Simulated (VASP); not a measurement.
Here is the system:

```
Ag2O
1.0
    4.72371     0.00000     0.00000
    0.00000     4.72371     0.00000
    0.00000     0.00000     4.72371
Ag O
4 2
Direct
  0.75000   0.25000   0.75000
  0.25000   0.75000   0.75000
  0.75000   0.75000   0.25000
  0.25000   0.25000   0.25000
  0.00000   0.00000   0.00000
  0.50000   0.50000   0.50000
```

Method: vdW-DF-cx, VASP's PBE PAW potentials (set 64) (plane waves; VASP). Settings: 520 eV cut-off, 7×7×7 Γ-centred mesh, first-order Methfessel-Paxton smearing of 0.10 eV, potentials Ag O.

Give the energy at these volumes per atom, relative to the lowest: 16.49, 17.02, 17.54, 18.07, 18.59 Å³.

19.8, 4.9, 0.0, 3.6, 14.1 meV/atom. A third-order Birch-Murnaghan fit gives B0 = 84.3 GPa and B0′ = 5.2.

Measured: a 4.745 Å at 15 K (computed value off by -0.4 %), as given by M. K. Gupta et al., Journal of Applied Physics (2014), arXiv:1311.4701. The calculation is for a static lattice, while the measured a holds thermal and zero-point effects, which are part of the difference.

The compound is Ag2O in the cuprite structure. It was relaxed first.
